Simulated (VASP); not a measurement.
# Au (I4/mmm) in VASP: single point with PBE

Aim: the single point of Au with PBE.

Program: VASP 6.6.1. These are calculated values, not measurements. Logs are shortened: lines on timing, memory, paths and dates and some standing lists are left out, and cuts for length are marked.

### 1 The crystal as given

The structure is tetragonal, space group I4/mmm (No. 139). The conventional cell has a = 3.250 Å, b = 3.250 Å, c = 3.447 Å, α = 90.00°, β = 90.00°, γ = 90.00°. Au (site symmetry 4/mmm) has 12 Au at 2.87 to 3.25 Å as nearest neighbours.

This isn't the form of Au at room conditions, which is fcc.

### 2 Single point, PBE, non-collinear spin, zero start, spin-orbit coupling

Contents of INCAR:

```
SYSTEM = Au
PREC = Accurate ; ENCUT = 520
EDIFF = 1E-7 ; ISMEAR = -1
SIGMA = 0.05 ; LREAL = .FALSE.
LASPH = .TRUE. ; NELM = 150
ALGO = Normal ; ISIF = 2
LWAVE = .FALSE. ; LCHARG = .FALSE.
MAGMOM = 0 0 0 ; LORBIT = 11
LSORBIT = .TRUE. ; GGA_COMPAT = .FALSE.
LORBMOM = .TRUE. ; LMAXMIX = 4
GGA = PE ; NBANDS = 22
```

Contents of KPOINTS:

```
regular mesh
0
G
  9 9 9
  0 0 0
```

Contents of POSCAR:

```
Au
1.0
   -1.6250859600      1.6250859600      1.7235597600
    1.6250859600     -1.6250859600      1.7235597600
    1.6250859600      1.6250859600     -1.7235597600
Au
1
Direct
    0.0000000000      0.0000000000      0.0000000000
```

Potentials or basis: VASP PAW PBE potentials, release 64 (Au).

Command:

```
$ cat potpaw_PBE.64/Au/POTCAR > POTCAR
$ mpirun -np 1 vasp_ncl > vasp.out
```

OUTCAR:

```text
SYSTEM = Au
   PREC = Accurate
   ENCUT = 520
   EDIFF = 1E-7
   ISMEAR = -1
   LREAL = .FALSE.
   LASPH = .TRUE.
   NELM = 150
   ISIF = 2
   LORBIT = 11
   LSORBIT = .TRUE.
   GGA = PE

 ion  position               nearest neighbor table
   1  0.000  0.000  0.000-

  LATTYP: Found a body centered tetragonal cell.
 ALAT       =     3.2501719200
 C/A-ratio  =     1.0605960561

  Lattice vectors:

 A1 = (  -1.6250859600,   1.6250859600,   1.7235597600)
 A2 = (   1.6250859600,  -1.6250859600,   1.7235597600)
 A3 = (   1.6250859600,   1.6250859600,  -1.7235597600)

Analysis of symmetry for initial positions (statically):
=====================================================================
 Subroutine PRICEL returns:
 Original cell was already a primitive cell.

 Routine SETGRP: Setting up the symmetry group for a
 body centered tetragonal supercell.

 Subroutine GETGRP returns: Found 16 space group operations
 (whereof 16 operations were pure point group operations)
 out of a pool of 16 trial point group operations.

The static configuration has the point symmetry D_4h.

Analysis of symmetry for dynamics (positions and initial velocities):
=====================================================================
 Subroutine PRICEL returns:
 Original cell was already a primitive cell.

 Routine SETGRP: Setting up the symmetry group for a
 body centered tetragonal supercell.

 Subroutine GETGRP returns: Found 16 space group operations
 (whereof 16 operations were pure point group operations)
 out of a pool of 16 trial point group operations.

The dynamic configuration has the point symmetry D_4h.

Analysis of structural, dynamic, and magnetic symmetry:
=====================================================================
 Subroutine PRICEL returns:
 Original cell was already a primitive cell.

 Routine SETGRP: Setting up the symmetry group for a
 body centered tetragonal supercell.

 Subroutine GETGRP returns: Found 16 space group operations
 (whereof 16 operations were pure point group operations)
 out of a pool of 16 trial point group operations.

The overall configuration has the point symmetry D_4h.

 Subroutine INISYM returns: Found 16 space group operations
 (whereof 16 operations are pure point group operations),
 and found     1 'primitive' translations

----------------------------------------------------------------------------------------

                                     Primitive cell

  volume of cell :      18.2070

  direct lattice vectors                    reciprocal lattice vectors
    -1.625085960  1.625085960  1.723559760     0.000000000  0.307676032  0.290097281
     1.625085960 -1.625085960  1.723559760     0.307676032  0.000000000  0.290097281
     1.625085960  1.625085960 -1.723559760     0.307676032  0.307676032  0.000000000

  length of vectors
     2.872710741  2.872710741  2.872710741     0.422872289  0.422872289  0.435119617

  position of ions in fractional coordinates (direct lattice)
     0.000000000  0.000000000  0.000000000

  ion indices of the primitive-cell ions
   primitive index   ion index
                 1           1

----------------------------------------------------------------------------------------

 KPOINTS: regular mesh

Automatic generation of k-mesh.
 Grid dimensions read from file:
 generate k-points for:    9    9    9

 Generating k-lattice:

  Cartesian coordinates                     Fractional coordinates (reciprocal lattice)
     0.000000000  0.034186226  0.032233031     0.111111111  0.000000000 -0.000000000
     0.034186226  0.000000000  0.032233031     0.000000000  0.111111111 -0.000000000
     0.034186226  0.034186226  0.000000000     0.000000000  0.000000000  0.111111111

  Length of vectors
     0.046985810  0.046985810  0.048346624

  Shift w.r.t. Gamma in fractional coordinates (k-lattice)
     0.000000000  0.000000000  0.000000000

 Subroutine IBZKPT returns following result:
 ===========================================

 Found     75 irreducible k-points:

 Following reciprocal coordinates:
            Coordinates               Weight
  0.000000  0.000000  0.000000      1.000000
  0.111111  0.000000 -0.000000      8.000000
  0.222222 -0.000000  0.000000      8.000000
  0.333333 -0.000000  0.000000      8.000000
  0.444444 -0.000000  0.000000      8.000000
  0.111111  0.111111 -0.000000      8.000000
[... 16 lines left out ...]
 -0.333333  0.333333  0.000000      4.000000
  0.444444  0.444444  0.000000      8.000000
 [... further k-points ...]
   k-points           NKPTS =     75   k-points in BZ     NKDIM =     75   number of bands    NBANDS=     22
   number of dos      NEDOS =    301   number of ions     NIONS =      1
   total plane-waves  NPLWV =  13824
   dimension x,y,z NGX =    24 NGY =   24 NGZ =   24
   dimension x,y,z NGXF=    48 NGYF=   48 NGZF=   48
   ions per type =               1
   NGX,Y,Z   is equivalent  to a cutoff of  13.89, 13.89, 13.89 a.u.
   NGXF,Y,Z  is equivalent  to a cutoff of  27.78, 27.78, 27.78 a.u.
 SYSTEM =  Au
   PREC   = accura    normal or accurate (medium, high low for compatibility)
   ISTART =      0    job   : 0-new  1-cont  2-samecut
   ICHARG =      2    charge: 1-file 2-atom 10-const
   ISPIN  =      1    spin polarized calculation?
   LNONCOLLINEAR =      T non collinear calculations
   LSORBIT =      T    spin-orbit coupling
   LASPH  =      T    aspherical Exc in radial PAW
   ENCUT  =  520.0 eV  38.22 Ry    6.18 a.u.   5.34  5.34  5.34*2*pi/ulx,y,z
   NELM   =    150;   NELMIN=  2; NELMDL= -5     # of ELM steps
   EDIFF  = 0.1E-06   stopping-criterion for ELM
   LREAL  =      F    real-space projection
   EDIFFG = 0.1E-05   stopping-criterion for IOM
   NSW    =      0    number of steps for IOM
   IBRION =     -1    ionic relax: 0-MD 1-quasi-New 2-CG
   NFREE  =      0    steps in history (QN), initial steepest desc. (CG)
   ISIF   =      2    stress and relaxation
   ISYM   =      2    0-nonsym 1-usesym 2-fastsym
   POTIM  = 0.5000    time-step for ionic-motion
   TEBEG  =    0.0;   TEEND  =   0.0 temperature during run
   PSTRESS=    0.0 pullay stress
   NELECT =      11.0000    total number of electrons
   NUPDOWN=      -1.0000    fix difference up-down
   EMIN   =  10.00;   EMAX   =-10.00  energy-range for DOS
   EFERMI =   0.00;   METHOD = LEGACY
   ISMEAR =    -1;   SIGMA  =   0.05  broadening in eV -4-tet -1-fermi 0-gaus
   EFERMI_NEDOS =   21; number of points for ismear=-14 and -15
   IALGO  =     38    algorithm
   IMIX   =      4    mixing-type and parameters
     AMIX     =   0.40;   BMIX     =  1.00
     AMIX_MAG =   1.60;   BMIX_MAG =  1.00
  volume/ion in A,a.u.               =      18.21       122.87
  Fermi-wavevector in a.u.,A,eV,Ry     =   1.383968  2.615320 26.060157  1.915367
  Thomas-Fermi vector in A             =   2.508516
   LORBIT       =     11    0 simple, 1 ext, 2 COOP (PROOUT), +10 PAW based schemes
   GGA     = PE    functional components
   LHFCALC =     F    Hartree Fock is set to
   AEXX    =    0.0000 exact exchange contribution
   IVDW    =     0    specifies the selected vdW correction
   LEPSILON=     F    determine dielectric tensor
   LRPA    =     F    only Hartree local field effects (RPA)
  energy-cutoff  :      520.00
  volume of cell :       18.21
 maximum number of plane-waves:      1012
 NGX is ok and might be reduce to    24
   NGX = 11   NGY = 11   NGZ = 11

 number of electron      11.0000000 magnetization       0.0000000      0.0000000      0.0000000

 number of electron      11.0000000 magnetization      -0.0000000      0.0000000     -0.0000000

 number of electron      11.0000000 magnetization       0.0000000     -0.0000000      0.0000000

 Free energy of the ion-electron system (eV)
  ---------------------------------------------------
  ext. energy  EPLUGINS =         0.00000000
  ---------------------------------------------------
  free energy    TOTEN  =        -3.48907944 eV

  energy without entropy =       -3.48656270  energy(sigma->0) =       -3.48782107

 E-fermi :   8.3618     XC(G=0): -12.3322

 val. band max:        8.2131732763   @ k =  -0.1111  -0.4444   0.1111
 cond. band min:       8.4246376384   @ k =  -0.2222   0.4444   0.1111
 fundamental gap:      0.2114643620
 Fermi energy:         8.3618320053

 k-point     1 :       0.0000    0.0000    0.0000
  band No.  band energies     occupation
      1      -0.7589      1.00000
      2      -0.7589      1.00000
      3       3.2314      1.00000
      4       3.2314      1.00000
      5       3.3592      1.00000
      6       3.3592      1.00000
[... 14 lines left out ...]
     21      32.3270      0.00000
     22      32.3280      0.00000

 k-point     2 :       0.1111    0.0000   -0.0000
  band No.  band energies     occupation
      1      -0.3464      1.00000
      2      -0.3464      1.00000
      3       3.2581      1.00000
      4       3.2581      1.00000
      5       3.3973      1.00000
      6       3.3973      1.00000
[... 14 lines left out ...]
     21      29.6092      0.00000
     22      29.6092      0.00000

 k-point     3 :       0.2222   -0.0000    0.0000
  band No.  band energies     occupation
      1       0.7130      1.00000
      2       0.7130      1.00000
      3       3.1838      1.00000
      4       3.1838      1.00000
      5       3.5315      1.00000
      6       3.5315      1.00000
[... 14 lines left out ...]
     21      28.3702      0.00000
     22      28.3702      0.00000
[... 476 lines left out ...]
 k-point    23 :      -0.3333    0.3333    0.0000
  band No.  band energies     occupation
      1       1.6593      1.00000
      2       1.6593      1.00000
      3       2.7056      1.00000
      4       2.7056      1.00000
      5       4.5989      1.00000
      6       4.5989      1.00000
[... 14 lines left out ...]
     21      27.9782      0.00000
     22      27.9782      0.00000

 k-point    24 :       0.4444    0.4444    0.0000
  band No.  band energies     occupation
      1       1.8782      1.00000
      2       1.8782      1.00000
      3       2.5820      1.00000
      4       2.5820      1.00000
      5       5.3208      1.00000
      6       5.3208      1.00000
[... 14 lines left out ...]
     21      30.2562      0.00000
     22      30.2562      0.00000

 [... further k-points ...]
[... 5 lines left out ...]
  --------------------------------------------------------------------------------------
  -------------------------------------------------------------------------------------
  Total       -0.3559766     -0.3559766     -0.0739058      0.0000000     -0.0000000      0.0000000
  in kB      -31.3251401    -31.3251401     -6.5035480      0.0000000     -0.0000000      0.0000000
  external PRESSURE =     -23.0512761 kB  Pullay stress =       0.0000000 kB

 VOLUME and BASIS-vectors are now :
 -----------------------------------------------------------------------------
  energy-cutoff  :      520.00
  volume of cell :       18.21
      direct lattice vectors                 reciprocal lattice vectors
    -1.625085960  1.625085960  1.723559760     0.000000000  0.307676032  0.290097281
     1.625085960 -1.625085960  1.723559760     0.307676032  0.000000000  0.290097281
     1.625085960  1.625085960 -1.723559760     0.307676032  0.307676032  0.000000000

 POSITION                                       TOTAL-FORCE (eV/Angst)
 -----------------------------------------------------------------------------------
      0.00000      0.00000      0.00000        -0.000000      0.000000      0.000000
 -----------------------------------------------------------------------------------
    total drift:                               -0.000000      0.000000     -0.000000

  FREE ENERGIE OF THE ION-ELECTRON SYSTEM (eV)
  ---------------------------------------------------
  free  energy   TOTEN  =        -3.4890794391 eV

  energy  without entropy=       -3.4865626953  energy(sigma->0) =       -3.48782107

 orbital moment (x)

 # of ion     p       d       tot
 ----------------------------------------
  1         0.000   0.000   0.000
 ----------------------------------------
            0.000   0.000   0.000

 orbital moment (y)

 # of ion     p       d       tot
 ----------------------------------------
  1         0.000  -0.000  -0.000
 ----------------------------------------
            0.000  -0.000  -0.000

 orbital moment (z)

 # of ion     p       d       tot
 ----------------------------------------
  1         0.000   0.000   0.000
 ----------------------------------------
            0.000   0.000   0.000

 Spin-Orbit-Coupling matrix elements

 Ion:    1  E_soc:     -0.5658641
 l=   1
     0.0000000    -0.0235091    -0.0233450
    -0.0235091     0.0000000    -0.0235091
    -0.0233450    -0.0235091     0.0000000
 l=   2
     0.0000000    -0.0145557     0.0000000    -0.0145557    -0.0565016
    -0.0145557     0.0000000    -0.0412967    -0.0150457    -0.0146584
     0.0000000    -0.0412967     0.0000000    -0.0412967     0.0000000
    -0.0145557    -0.0150457    -0.0412967     0.0000000    -0.0146584
    -0.0565016    -0.0146584     0.0000000    -0.0146584     0.0000000
 l=   3
     0.0000000     0.0000000     0.0000000     0.0000000     0.0000000     0.0000000     0.0000000
     0.0000000     0.0000000     0.0000000     0.0000000     0.0000000     0.0000000     0.0000000
     0.0000000     0.0000000     0.0000000     0.0000000     0.0000000     0.0000000     0.0000000
     0.0000000     0.0000000     0.0000000     0.0000000     0.0000000     0.0000000     0.0000000
     0.0000000     0.0000000     0.0000000     0.0000000     0.0000000     0.0000000     0.0000000
     0.0000000     0.0000000     0.0000000     0.0000000     0.0000000     0.0000000     0.0000000
     0.0000000     0.0000000     0.0000000     0.0000000     0.0000000     0.0000000     0.0000000

 total charge

# of ion       s       p       d       tot
------------------------------------------
    1        0.528   0.319   8.739   9.586

 magnetization (x)

# of ion       s       p       d       tot
------------------------------------------
    1        0.000   0.000  -0.000  -0.000

 magnetization (y)

# of ion       s       p       d       tot
------------------------------------------
    1       -0.000  -0.000   0.000  -0.000

 magnetization (z)

# of ion       s       p       d       tot
------------------------------------------
    1       -0.000   0.000   0.000  -0.000
```

Wall time 22 s (1 thread of Intel Xeon 6975P-C (Granite Rapids), shared host); peak memory 0.22 GiB.

Results:

* Free energy: -3.4891 eV
* Pressure: -2.3 GPa
* Net moment: 0.00 μB per cell
* Valence electrons inside the program's atomic spheres: Au 9.59

Stress tensor (GPa, compression positive):
```
-3.13  0.00  0.00
 0.00 -3.13  0.00
 0.00  0.00 -0.65
```

Moments on the atoms (μB; x, y, z):
```
Au  0.00 0.00 0.00
```
